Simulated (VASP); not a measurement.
# TiNb (P1) in VASP: notebook

Runs on TiNb. Level: PBEsol. Tasks: single point.

Everything below comes from runs of VASP 6.6.1. Logs are shortened: lines on timing, memory, paths and dates and some standing lists are left out, and cuts for length are marked.

## Step 1: The cell of the first run

The typed cell holds 2 atoms: a = 2.871 Å, b = 2.827 Å, c = 4.665 Å, α = 89.01°, β = 91.12°, γ = 110.40°.

## Step 2: Single point, PBEsol

INCAR

```
SYSTEM = TiNb
ALGO     = Normal         ! electronic algorithm
EDIFF    = 1E-6           ! SCF threshold, eV
ENCUT    = 520            ! plane-wave cutoff, eV
GGA      = PS             ! functional
ISIF     = 2              ! what is computed and relaxed
ISMEAR   = -1             ! smearing method
LASPH    = .TRUE.         ! aspherical terms in the spheres
LCHARG   = .FALSE.        ! write CHGCAR
LREAL    = .FALSE.        ! projectors in reciprocal space
LWAVE    = .FALSE.        ! write WAVECAR
NBANDS   = 20             ! bands
NELM     = 80             ! most SCF steps
PREC     = Accurate       ! precision mode
SIGMA    = 0.1            ! smearing width, eV
```

KPOINTS

```
k-points
0
G
  7 7 4
  0 0 0
```

POSCAR

```
TiNb
1.0
    1.6448100000     -2.3523600000     -0.0279600000
    1.6067500000      2.3254200000      0.0245000000
   -0.0048900000      0.0525800000      4.6642600000
Ti Nb
1 1
Direct
    0.4932964861      0.4999805711      0.4986378821
    0.9916400000      0.0066900000      0.0023200000
```

Potentials or basis: VASP PAW PBE potentials, release 64 (Ti_sv, Nb_sv).

On the command line:

```
$ cat potpaw_PBE.64/Ti_sv/POTCAR potpaw_PBE.64/Nb_sv/POTCAR > POTCAR
$ mpirun -np 1 vasp_std > vasp.out
```

OUTCAR:

```text
SYSTEM = TiNb
   EDIFF = 1E-6
   ENCUT = 520
   GGA = PS
   ISIF = 2
   ISMEAR = -1
   LASPH = .TRUE.
   LREAL = .FALSE.
   NELM = 80
   PREC = Accurate

 ion  position               nearest neighbor table
   1  0.493  0.500  0.499-   2 2.82   2 2.84   2 2.86   2 2.86
   2  0.992  0.007  0.002-   1 2.82   1 2.84   1 2.86   1 2.86

  LATTYP: Found a triclinic cell.
 ALAT       =     2.8705015707
 B/A-ratio  =     1.1327892918
 C/A-ratio  =     1.6249978636
 COS(alpha) =     0.0022056834
 COS(beta)  =     0.0195780647
 COS(gamma) =     0.5797842459

  Lattice vectors:

 A1 = (  -1.6448100000,   2.3523600000,   0.0279600000)
 A2 = (  -3.2515600000,   0.0269400000,   0.0034600000)
 A3 = (  -0.0048900000,   0.0525800000,   4.6642600000)

Analysis of symmetry for initial positions (statically):
=====================================================================
 Subroutine PRICEL returns:
 Original cell was already a primitive cell.

 Routine SETGRP: Setting up the symmetry group for a
 triclinic supercell.

 Subroutine GETGRP returns: Found  1 space group operations
 (whereof  1 operations were pure point group operations)
 out of a pool of  2 trial point group operations.

The static configuration has the point symmetry C_1 .

Analysis of symmetry for dynamics (positions and initial velocities):
=====================================================================
 Subroutine PRICEL returns:
 Original cell was already a primitive cell.

 Routine SETGRP: Setting up the symmetry group for a
 triclinic supercell.

 Subroutine GETGRP returns: Found  1 space group operations
 (whereof  1 operations were pure point group operations)
 out of a pool of  2 trial point group operations.

The dynamic configuration has the point symmetry C_1 .

 Subroutine INISYM returns: Found  1 space group operations
 (whereof  1 operations are pure point group operations),
 and found     1 'primitive' translations

----------------------------------------------------------------------------------------

                                     Primitive cell

  volume of cell :      35.4650

  direct lattice vectors                    reciprocal lattice vectors
     1.644810000 -2.352360000 -0.027960000     0.305796732 -0.211318866  0.002702785
     1.606750000  2.325420000  0.024500000     0.309334679  0.216317183 -0.002114228
    -0.004890000  0.052580000  4.664260000     0.000208260 -0.002403006  0.214423589

  length of vectors
     2.870501571  2.826627671  4.664558920     0.371718454  0.377472565  0.214437155

  position of ions in fractional coordinates (direct lattice)
     0.493296486  0.499980571  0.498637882
     0.991640000  0.006690000  0.002320000

  ion indices of the primitive-cell ions
   primitive index   ion index
                 1           1
                 2           2

----------------------------------------------------------------------------------------

 KPOINTS: k-points

Automatic generation of k-mesh.
 Grid dimensions read from file:
 generate k-points for:    7    7    4

 Generating k-lattice:

  Cartesian coordinates                     Fractional coordinates (reciprocal lattice)
     0.043685247 -0.030188409  0.000386112     0.142857143 -0.000000000 -0.000000000
     0.044190668  0.030902455 -0.000302033    -0.000000000  0.142857143  0.000000000
     0.000052065 -0.000600752  0.053605897     0.000000000 -0.000000000  0.250000000

  Length of vectors
     0.053102636  0.053924652  0.053609289

  Shift w.r.t. Gamma in fractional coordinates (k-lattice)
     0.000000000  0.000000000  0.000000000

 Subroutine IBZKPT returns following result:
 ===========================================

 Found     99 irreducible k-points:

 Following reciprocal coordinates:
            Coordinates               Weight
  0.000000  0.000000  0.000000      1.000000
  0.142857 -0.000000  0.000000      2.000000
  0.285714 -0.000000 -0.000000      2.000000
  0.428571  0.000000 -0.000000      2.000000
  0.000000  0.142857  0.000000      2.000000
  0.142857  0.142857  0.000000      2.000000
[... 16 lines left out ...]
 -0.428571  0.428571  0.000000      2.000000
 -0.285714  0.428571  0.000000      2.000000
 [... further k-points ...]
   k-points           NKPTS =     99   k-points in BZ     NKDIM =     99   number of bands    NBANDS=     20
   number of dos      NEDOS =    301   number of ions     NIONS =      2
   total plane-waves  NPLWV =  20736
   dimension x,y,z NGX =    24 NGY =   24 NGZ =   36
   dimension x,y,z NGXF=    48 NGYF=   48 NGZF=   72
   ions per type =               1   1
   NGX,Y,Z   is equivalent  to a cutoff of  13.90, 14.12, 12.83 a.u.
   NGXF,Y,Z  is equivalent  to a cutoff of  27.80, 28.23, 25.66 a.u.
 SYSTEM =  TiNb
   PREC   = accura    normal or accurate (medium, high low for compatibility)
   ISTART =      0    job   : 0-new  1-cont  2-samecut
   ICHARG =      2    charge: 1-file 2-atom 10-const
   ISPIN  =      1    spin polarized calculation?
   LNONCOLLINEAR =      F non collinear calculations
   LSORBIT =      F    spin-orbit coupling
   LASPH  =      T    aspherical Exc in radial PAW
   ENCUT  =  520.0 eV  38.22 Ry    6.18 a.u.   5.34  5.26  8.67*2*pi/ulx,y,z
   NELM   =     80;   NELMIN=  2; NELMDL= -5     # of ELM steps
   EDIFF  = 0.1E-05   stopping-criterion for ELM
   LREAL  =      F    real-space projection
   EDIFFG = 0.1E-04   stopping-criterion for IOM
   NSW    =      0    number of steps for IOM
   IBRION =     -1    ionic relax: 0-MD 1-quasi-New 2-CG
   NFREE  =      0    steps in history (QN), initial steepest desc. (CG)
   ISIF   =      2    stress and relaxation
   ISYM   =      2    0-nonsym 1-usesym 2-fastsym
   POTIM  = 0.5000    time-step for ionic-motion
   TEBEG  =    0.0;   TEEND  =   0.0 temperature during run
   PSTRESS=    0.0 pullay stress
   NELECT =      25.0000    total number of electrons
   NUPDOWN=      -1.0000    fix difference up-down
   EMIN   =  10.00;   EMAX   =-10.00  energy-range for DOS
   EFERMI =   0.00;   METHOD = LEGACY
   ISMEAR =    -1;   SIGMA  =   0.10  broadening in eV -4-tet -1-fermi 0-gaus
   EFERMI_NEDOS =   21; number of points for ismear=-14 and -15
   IALGO  =     38    algorithm
   IMIX   =      4    mixing-type and parameters
     AMIX     =   0.40;   BMIX     =  1.00
     AMIX_MAG =   1.60;   BMIX_MAG =  1.00
  volume/ion in A,a.u.               =      17.73       119.66
  Fermi-wavevector in a.u.,A,eV,Ry     =   1.456984  2.753301 28.882498  2.122804
  Thomas-Fermi vector in A             =   2.573839
   LORBIT       =      0    0 simple, 1 ext, 2 COOP (PROOUT), +10 PAW based schemes
   GGA     = PS    functional components
   LHFCALC =     F    Hartree Fock is set to
   AEXX    =    0.0000 exact exchange contribution
   IVDW    =     0    specifies the selected vdW correction
   LEPSILON=     F    determine dielectric tensor
   LRPA    =     F    only Hartree local field effects (RPA)
 non-spin polarized calculation
  energy-cutoff  :      520.00
  volume of cell :       35.46
 maximum number of plane-waves:       971
 NGX is ok and might be reduce to    24
   NGX = 11   NGY = 11   NGZ = 17

 number of electron      25.0000000 magnetization

 Free energy of the ion-electron system (eV)
  ---------------------------------------------------
  ext. energy  EPLUGINS =         0.00000000
  ---------------------------------------------------
  free energy    TOTEN  =       -19.22070577 eV

  energy without entropy =      -19.09233567  energy(sigma->0) =      -19.15652072

 E-fermi :   9.4846     XC(G=0): -12.1327

 val. band max:        9.4824399375   @ k =  -0.2857   0.4286   0.0000
 cond. band min:       9.4973938653   @ k =   0.2857   0.1429   0.2500
 fundamental gap:      0.0149539278
 Fermi energy:         9.4845638563

 k-point     1 :       0.0000    0.0000    0.0000
  band No.  band energies     occupation
      1     -46.7653      2.00000
      2     -44.6523      2.00000
      3     -23.1948      2.00000
      4     -22.9083      2.00000
      5     -22.8181      2.00000
      6     -20.7025      2.00000
[... 12 lines left out ...]
     19      13.2951      0.00000
     20      14.6940      0.00000

 k-point     2 :       0.1429   -0.0000    0.0000
  band No.  band energies     occupation
      1     -46.7537      2.00000
      2     -44.6300      2.00000
      3     -23.1684      2.00000
      4     -22.9742      2.00000
      5     -22.8407      2.00000
      6     -20.6978      2.00000
[... 12 lines left out ...]
     19      13.4047      0.00000
     20      15.6710      0.00000

 k-point     3 :       0.2857   -0.0000   -0.0000
  band No.  band energies     occupation
      1     -46.7276      2.00000
      2     -44.5795      2.00000
      3     -23.1511      2.00000
      4     -23.1084      2.00000
      5     -22.8593      2.00000
      6     -20.8260      2.00000
[... 12 lines left out ...]
     19      13.1759      0.00000
     20      17.8693      0.00000

 k-point     4 :       0.4286    0.0000   -0.0000
  band No.  band energies     occupation
      1     -46.7066      2.00000
      2     -44.5386      2.00000
      3     -23.2955      2.00000
      4     -23.0597      2.00000
      5     -22.8683      2.00000
      6     -21.1483      2.00000
[... 12 lines left out ...]
     19      14.2123      0.00000
     20      17.1484      0.00000

 k-point     5 :       0.0000    0.1429    0.0000
  band No.  band energies     occupation
      1     -46.7520      2.00000
      2     -44.6265      2.00000
      3     -23.1670      2.00000
      4     -22.9634      2.00000
      5     -22.8615      2.00000
      6     -20.6948      2.00000
[... 12 lines left out ...]
     19      13.3611      0.00000
     20      15.7119      0.00000
[... 353 lines left out ...]
      6     -21.1176      2.00000
[... 12 lines left out ...]
     19      15.7904      0.00000
     20      16.6510      0.00000

 k-point    22 :       0.4286    0.4286    0.0000
  band No.  band energies     occupation
      1     -46.6617      2.00000
      2     -44.4407      2.00000
      3     -23.3432      2.00000
      4     -23.1330      2.00000
      5     -23.0427      2.00000
      6     -21.1935      2.00000
[... 12 lines left out ...]
     19      15.5217      0.00000
     20      17.2666      0.00000

 k-point    23 :      -0.4286    0.4286    0.0000
  band No.  band energies     occupation
      1     -46.6642      2.00000
      2     -44.4447      2.00000
      3     -23.3454      2.00000
      4     -23.1108      2.00000
      5     -23.0555      2.00000
      6     -21.1976      2.00000
[... 12 lines left out ...]
     19      14.9586      0.00000
     20      17.6850      0.00000

 k-point    24 :      -0.2857    0.4286    0.0000
  band No.  band energies     occupation
      1     -46.6783      2.00000
      2     -44.4752      2.00000
      3     -23.2932      2.00000
      4     -23.0651      2.00000
      5     -23.0623      2.00000
      6     -21.0979      2.00000
[... 12 lines left out ...]
     19      14.6980      0.00000
     20      18.6270      0.00000

 [... further k-points ...]

------------------------ aborting loop because EDIFF is reached ----------------------------------------

  FORCE on cell =-STRESS in cart. coord.  units (eV):
  Direction    XX          YY          ZZ          XY          YZ          ZX
  --------------------------------------------------------------------------------------
  -------------------------------------------------------------------------------------
  Total       -1.1682397     -1.4308826     -1.3249111      0.1255113     -0.1182999      0.0240381
  in kB      -52.7767693    -64.6420110    -59.8546084      5.6701399     -5.3443558      1.0859542
  external PRESSURE =     -59.0911296 kB  Pullay stress =       0.0000000 kB

 VOLUME and BASIS-vectors are now :
 -----------------------------------------------------------------------------
  energy-cutoff  :      520.00
  volume of cell :       35.46
      direct lattice vectors                 reciprocal lattice vectors
     1.644810000 -2.352360000 -0.027960000     0.305796732 -0.211318866  0.002702785
     1.606750000  2.325420000  0.024500000     0.309334679  0.216317183 -0.002114228
    -0.004890000  0.052580000  4.664260000     0.000208260 -0.002403006  0.214423589

 POSITION                                       TOTAL-FORCE (eV/Angst)
 -----------------------------------------------------------------------------------
      1.61228      0.02847      2.32423         0.025024      0.006304      0.026851
      1.64180     -2.31702     -0.01674        -0.025024     -0.006304     -0.026851
 -----------------------------------------------------------------------------------
    total drift:                               -0.000017     -0.000089     -0.000118

  FREE ENERGIE OF THE ION-ELECTRON SYSTEM (eV)
  ---------------------------------------------------
  free  energy   TOTEN  =       -19.2207057652 eV

  energy  without entropy=      -19.0923356654  energy(sigma->0) =      -19.15652072
```

Run time: 1.8 min. Hardware: 1 thread of Intel Xeon 8259CL, shared host; peak memory 0.21 GiB.

What came out:

- Free energy: -19.2207 eV
- Pressure: -5.9 GPa
- Largest force: 0.037 eV/Å
- Band gap on the k mesh: zero (an odd number of electrons rules out a gap without spin polarisation)

Forces in eV/Å, atoms in the order of the input:
```
Ti   0.025  0.006  0.027
Nb  -0.025 -0.006 -0.027
```

Stress tensor (GPa, compression positive):
```
-5.28  0.57  0.11
 0.57 -6.46 -0.53
 0.11 -0.53 -5.99
```

Levels at points of the mesh, in eV from the Fermi level:
```tsv
k point	band 11	band 12	band 13	band 14	band 15	band 16
(0.00, 0.00, 0.00)	-1.02	0.61	0.72	0.93	1.65	2.62
(0.00, 0.00, 0.50)	-0.62	-0.25	0.28	0.49	2.30	2.32
```

Caveat: the cell stands under tension; the PAW data sets were made with another functional, which shifts forces and pressure a little.

## Step 3: Single point, PBEsol

INCAR

```
ALGO = Normal
EDIFF = 1E-6
ENCUT = 520
GGA = PS
ISIF = 2
ISMEAR = -1
LASPH = True
LCHARG = True
LELF = True
LREAL = False
LVHAR = True
LWAVE = False
NBANDS = 20
NELM = 60
PREC = Accurate
SIGMA = 0.1
```

KPOINTS

```
k-points
0
Gamma
  7 7 4
```

POSCAR: that of step 2 with these lines changed.

```diff
@@ -8,3 +8,3 @@
 Direct
-    0.4932964861      0.4999805711      0.4986378821
+    0.4933640557      0.4999277154      0.5039984718
     0.9916400000      0.0066900000      0.0023200000
```

Potentials or basis: VASP PAW PBE potentials, release 64 (Ti_sv, Nb_sv).

On the command line:

```
$ cat potpaw_PBE.64/Ti_sv/POTCAR potpaw_PBE.64/Nb_sv/POTCAR > POTCAR
$ mpirun -np 1 vasp_std > vasp.out
```

Wall time 1.8 min (1 thread of Intel Xeon 8259CL, shared host); peak memory 0.21 GiB.

The run converged. Its results:

```yaml
Free_energy: -19.2209 eV
Pressure: -5.9 GPa
Largest_force: 0.028 eV/Å
Band_gap_on_the_k_mesh: zero (an odd number of electrons rules out a gap without spin polarisation)
```

Forces on the atoms (eV/Å):
```
Ti   0.024  0.008 -0.013
Nb  -0.024 -0.008  0.013
```

Stress tensor (GPa, compression positive):
```
-5.29  0.56  0.10
 0.56 -6.47 -0.54
 0.10 -0.54 -5.99
```

Levels at points of the mesh, in eV from the Fermi level:
| k point | band 9 | band 10 | band 11 | band 12 | band 13 | band 14 | band 15 | band 16 | band 17 | band 18 |
| --- | --- | --- | --- | --- | --- | --- | --- | --- | --- | --- |
| (0.00, 0.00, 0.00) | -5.95 | -3.15 | -1.02 | 0.61 | 0.72 | 0.94 | 1.65 | 2.62 | 2.79 | 3.20 |
| (0.00, 0.00, 0.50) | -4.22 | -3.83 | -0.62 | -0.25 | 0.28 | 0.49 | 2.30 | 2.33 | 2.69 | 2.79 |

Caveat: the cell stands under tension; the PAW data sets were made with another functional, which shifts forces and pressure a little.

(Part 1 of 2 ends here.)
